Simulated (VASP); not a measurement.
# KCo2As2 (I4/mmm) in VASP: single point with PBEsol

Aim: the single point of KCo2As2 with PBEsol.

All numbers are computed with VASP 6.6.1; they aren't measurements. Logs are shortened: lines on timing, memory, paths and dates and some standing lists are left out, and cuts for length are marked.

**1. The cell of the first run**

The structure is tetragonal, space group I4/mmm (No. 139). The conventional cell has a = 3.714 Å, b = 3.714 Å, c = 13.489 Å, α = 90.00°, β = 90.00°, γ = 90.00°. K (site symmetry 4/mmm) has 8 As at 3.33 Å and 4 K at 3.71 Å and 8 Co at 3.85 Å within 4.4 Å. Within 3.0 Å of Co (site symmetry -4m2) lie 4 As at 2.28 Å and 4 Co at 2.63 Å. Within 3.0 Å of As (site symmetry 4mm) lie 4 Co at 2.28 Å.

**2. Single point, PBEsol**

The input, INCAR:

```
SYSTEM = KCo2As2
  ALGO = Fast
  EDIFF = 1E-7
  ENCUT = 520
  GGA = PS
  ISIF = 2
  ISMEAR = 0
  LASPH = .TRUE.
  LCHARG = .FALSE.
  LREAL = .FALSE.
  LWAVE = .FALSE.
  NBANDS = 26
  NELM = 100
  PREC = Accurate
  SIGMA = 0.1
```

The input, KPOINTS:

```
k-points
0
G
  10 10 10
  0 0 0
```

The input, POSCAR:

```
KCo2As2
1.0
   -1.8567625963      1.8567625963      6.7445432803
    1.8567625963     -1.8567625963      6.7445432803
    1.8567625963      1.8567625963     -6.7445432803
K Co As
1 2 2
Direct
    0.0000000000      0.0000000000      0.0000000000
    0.7500000000      0.2500000000      0.5000000000
    0.2500000000      0.7500000000      0.5000000000
    0.3483117845      0.3483117845      0.0000000000
    0.6516882155      0.6516882155      0.0000000000
```

Potentials or basis: VASP PAW PBE potentials, release 64 (K_sv, Co, As).

Command:

```console
$ cat potpaw_PBE.64/K_sv/POTCAR potpaw_PBE.64/Co/POTCAR potpaw_PBE.64/As/POTCAR > POTCAR
$ mpirun -np 1 vasp_std > vasp.out
```

OUTCAR:

```text
SYSTEM = KCo2As2
   EDIFF = 1E-7
   ENCUT = 520
   GGA = PS
   ISIF = 2
   ISMEAR = 0
   LASPH = .TRUE.
   LREAL = .FALSE.
   NELM = 100
   PREC = Accurate

 ion  position               nearest neighbor table
   1  0.000  0.000  0.000-   5 3.33   5 3.33   5 3.33   4 3.33   5 3.33   4 3.33   4 3.33   4 3.33

   2  0.750  0.250  0.500-   4 2.28   5 2.28   4 2.28   5 2.28   3 2.63   3 2.63   3 2.63   3 2.63

   3  0.250  0.750  0.500-   4 2.28   5 2.28   4 2.28   5 2.28   2 2.63   2 2.63   2 2.63   2 2.63

   4  0.348  0.348  0.000-   2 2.28   3 2.28   3 2.28   2 2.28   1 3.33   1 3.33   1 3.33   1 3.33

   5  0.652  0.652  0.000-   3 2.28   2 2.28   2 2.28   3 2.28   1 3.33   1 3.33   1 3.33   1 3.33

  LATTYP: Found a body centered tetragonal cell.
 ALAT       =     3.7135251926
 C/A-ratio  =     3.6324209103

  Lattice vectors:

 A1 = (  -1.8567625963,   1.8567625963,   6.7445432803)
 A2 = (   1.8567625963,  -1.8567625963,   6.7445432803)
 A3 = (   1.8567625963,   1.8567625963,  -6.7445432803)

Analysis of symmetry for initial positions (statically):
=====================================================================
 Subroutine PRICEL returns:
 Original cell was already a primitive cell.

 Routine SETGRP: Setting up the symmetry group for a
 body centered tetragonal supercell.

 Subroutine GETGRP returns: Found 16 space group operations
 (whereof 16 operations were pure point group operations)
 out of a pool of 16 trial point group operations.

The static configuration has the point symmetry D_4h.

Analysis of symmetry for dynamics (positions and initial velocities):
=====================================================================
 Subroutine PRICEL returns:
 Original cell was already a primitive cell.

 Routine SETGRP: Setting up the symmetry group for a
 body centered tetragonal supercell.

 Subroutine GETGRP returns: Found 16 space group operations
 (whereof 16 operations were pure point group operations)
 out of a pool of 16 trial point group operations.

The dynamic configuration has the point symmetry D_4h.

 Subroutine INISYM returns: Found 16 space group operations
 (whereof 16 operations are pure point group operations),
 and found     1 'primitive' translations

----------------------------------------------------------------------------------------

                                     Primitive cell

  volume of cell :      93.0091

[... 90 lines left out ...]
   LSORBIT =      F    spin-orbit coupling
   LASPH  =      T    aspherical Exc in radial PAW
   ENCUT  =  520.0 eV  38.22 Ry    6.18 a.u.  13.46 13.46 13.46*2*pi/ulx,y,z
   NELM   =    100;   NELMIN=  2; NELMDL= -5     # of ELM steps
   EDIFF  = 0.1E-06   stopping-criterion for ELM
   LREAL  =      F    real-space projection
   EDIFFG = 0.1E-05   stopping-criterion for IOM
   NSW    =      0    number of steps for IOM
   IBRION =     -1    ionic relax: 0-MD 1-quasi-New 2-CG
   NFREE  =      0    steps in history (QN), initial steepest desc. (CG)
   ISIF   =      2    stress and relaxation
   ISYM   =      2    0-nonsym 1-usesym 2-fastsym
   POTIM  = 0.5000    time-step for ionic-motion
   TEBEG  =    0.0;   TEEND  =   0.0 temperature during run
   PSTRESS=    0.0 pullay stress
   NELECT =      37.0000    total number of electrons
   NUPDOWN=      -1.0000    fix difference up-down
   EMIN   =  10.00;   EMAX   =-10.00  energy-range for DOS
   EFERMI =   0.00;   METHOD = LEGACY
   ISMEAR =     0;   SIGMA  =   0.10  broadening in eV -4-tet -1-fermi 0-gaus
   EFERMI_NEDOS =   21; number of points for ismear=-14 and -15
   IALGO  =     68    algorithm
   IMIX   =      4    mixing-type and parameters
     AMIX     =   0.40;   BMIX     =  1.00
     AMIX_MAG =   1.60;   BMIX_MAG =  1.00
  volume/ion in A,a.u.               =      18.60       125.53
  Fermi-wavevector in a.u.,A,eV,Ry     =   1.204020  2.275268 19.723873  1.449664
  Thomas-Fermi vector in A             =   2.339757
   LORBIT       =      0    0 simple, 1 ext, 2 COOP (PROOUT), +10 PAW based schemes
   GGA     = PS    functional components
   LHFCALC =     F    Hartree Fock is set to
   AEXX    =    0.0000 exact exchange contribution
   IVDW    =     0    specifies the selected vdW correction
   LEPSILON=     F    determine dielectric tensor
   LRPA    =     F    only Hartree local field effects (RPA)
 non-spin polarized calculation
 RMM-DIIS sequential band-by-band and
 Gauss-broadening in eV      SIGMA  =   0.10
  energy-cutoff  :      520.00
  volume of cell :       93.01
 maximum number of plane-waves:      2533
 NGX is ok and might be reduce to    54
   NGX = 27   NGY = 27   NGZ = 27

 number of electron      36.9999993 magnetization

 Free energy of the ion-electron system (eV)
  ---------------------------------------------------
  ext. energy  EPLUGINS =         0.00000000
  ---------------------------------------------------
  free energy    TOTEN  =       -28.89948159 eV

  energy without entropy =      -28.88903688  energy(sigma->0) =      -28.89425923

 E-fermi :   5.2718     XC(G=0): -10.3604

 val. band max:        5.2583721360   @ k =  -0.3000   0.3000   0.1000
 cond. band min:       5.2718112517   @ k =  -0.4000   0.4000   0.2000
 fundamental gap:      0.0134391157
 Fermi energy:         5.2717524019

 k-point     1 :       0.0000    0.0000    0.0000
  band No.  band energies     occupation
      1     -25.4804      2.00000
      2      -9.1738      2.00000
      3      -8.9504      2.00000
      4      -8.9504      2.00000
      5      -7.6195      2.00000
      6      -5.8367      2.00000
[... 685 lines left out ...]
     25      10.4084      0.00000
     26      10.8813      0.00000

 [... further k-points ...]
[... 5 lines left out ...]
  --------------------------------------------------------------------------------------
  -------------------------------------------------------------------------------------
  Total        0.1544969      0.1544969      0.1380938      0.0000000     -0.0000000      0.0000000
  in kB        2.6613692      2.6613692      2.3788088      0.0000000     -0.0000000      0.0000000
  external PRESSURE =       2.5671824 kB  Pullay stress =       0.0000000 kB

 VOLUME and BASIS-vectors are now :
 -----------------------------------------------------------------------------
  energy-cutoff  :      520.00
  volume of cell :       93.01
      direct lattice vectors                 reciprocal lattice vectors
    -1.856762596  1.856762596  6.744543280     0.000000000  0.269285907  0.074134004
     1.856762596 -1.856762596  6.744543280     0.269285907  0.000000000  0.074134004
     1.856762596  1.856762596 -6.744543280     0.269285907  0.269285907  0.000000000

 POSITION                                       TOTAL-FORCE (eV/Angst)
 -----------------------------------------------------------------------------------
      0.00000      0.00000      0.00000        -0.000000     -0.000000     -0.000000
      0.00000      1.85676      3.37227        -0.000000     -0.000000      0.000000
      1.85676      0.00000      3.37227        -0.000000     -0.000000     -0.000000
      0.00000      0.00000      4.69841        -0.000000     -0.000000      0.024209
      0.00000      0.00000      8.79068         0.000000      0.000000     -0.024209
 -----------------------------------------------------------------------------------
    total drift:                               -0.000000      0.000000      0.000000

  FREE ENERGIE OF THE ION-ELECTRON SYSTEM (eV)
  ---------------------------------------------------
  free  energy   TOTEN  =       -28.8994815851 eV

  energy  without entropy=      -28.8890368772  energy(sigma->0) =      -28.89425923
```

OSZICAR:

```text
N       E                     dE             d eps       ncg     rms          rms(c)
DAV:   1     0.272768666566E+03    0.27277E+03   -0.16105E+04  5304   0.144E+03
DAV:   2    -0.883375051249E+01   -0.28160E+03   -0.26967E+03  5312   0.334E+02
DAV:   3    -0.312675790065E+02   -0.22434E+02   -0.21904E+02  6516   0.109E+02
[... 19 lines left out ...]
RMM:  23    -0.288994811791E+02   -0.17392E-06   -0.15366E-06  5550   0.537E-03    0.278E-03
RMM:  24    -0.288994812876E+02   -0.10845E-06   -0.11730E-06  5326   0.458E-03    0.267E-03
RMM:  25    -0.288994814089E+02   -0.12138E-06   -0.82342E-07  5343   0.391E-03    0.118E-03
RMM:  26    -0.288994815403E+02   -0.13138E-06   -0.61312E-07  5141   0.348E-03    0.417E-04
RMM:  27    -0.288994815851E+02   -0.44833E-07   -0.41758E-07  4293   0.292E-03
   1 F= -.28899482E+02 E0= -.28894259E+02  d E =-.104447E-01
```

Wall time 18 min (1 thread of AMD EPYC 9R45 (Zen 5), shared host); peak memory 0.54 GiB.

Results:

* Free energy: -28.8995 eV
* Pressure: 0.3 GPa
* Largest force: 0.024 eV/Å
* Band gap on the k mesh: zero (an odd number of electrons rules out a gap without spin polarisation)

Forces in eV/Å, atoms in the order of the input:
```
K    0.000  0.000  0.000
Co   0.000  0.000  0.000
Co   0.000  0.000  0.000
As   0.000  0.000  0.024
As   0.000  0.000 -0.024
```

Caveat: the PAW data sets were made with another functional, which shifts forces and pressure a little; the run has no spin polarisation.
